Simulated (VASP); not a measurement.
SrMg: single point with PBEsol

The system is SrMg.

```
Sr Mg
1.0
     2.09163    1.20760    5.65717
    -2.09163    1.20760    5.65717
     0.00000   -2.41521    5.65717
Sr Mg
1 1
Direct
  0.50000 0.50000 0.50000
  0.00000 0.00000 0.00000
```

| Item | Value |
| --- | --- |
| Program | VASP 6.6.1 |
| Task | single point |
| Functional | PBEsol |
| Potentials or basis | VASP PAW PBE potentials, release 64 (Sr_sv, Mg) |
| Cutoff | 520 eV |
| k mesh | 8 × 8 × 8 |
| Occupations | fermi-dirac, width 0.1 eV |
| Spin | no spin polarisation |

| Property | Result |
| --- | --- |
| Pressure | -1.6 GPa |
| Band gap on the k mesh | zero (bands 6 and 7 overlap by 0.55 eV) |

Stress tensor (GPa, compression positive):
```
-1.74  0.00  0.00
 0.00 -1.74  0.00
 0.00  0.00 -1.22
```

Levels at points of the mesh, in eV from the Fermi level:
```tsv
k point	band 3	band 4	band 5	band 6	band 7	band 8	band 9	band 10
(0.00, 0.00, 0.00)	-18.11	-18.11	-4.42	-0.23	0.54	2.70	2.70	3.87
(0.50, 0.00, 0.00)	-18.19	-18.15	-1.50	-1.35	-0.07	1.70	2.49	2.55
(0.50, 0.50, 0.00)	-18.19	-18.15	-1.92	-0.49	0.15	0.87	2.09	3.43
(0.50, 0.50, 0.50)	-18.11	-18.11	-3.39	-2.71	2.17	2.57	2.57	4.05
```

Wall time 95 s on 1 thread of Intel(R) Xeon(R) Platinum 8259CL CPU @ 2.50GHz (Skylake/Cascade Lake), with other jobs on the host, peak memory 0.36 GiB.

Caveat: the PAW data sets were made with another functional, which shifts forces and pressure a little.
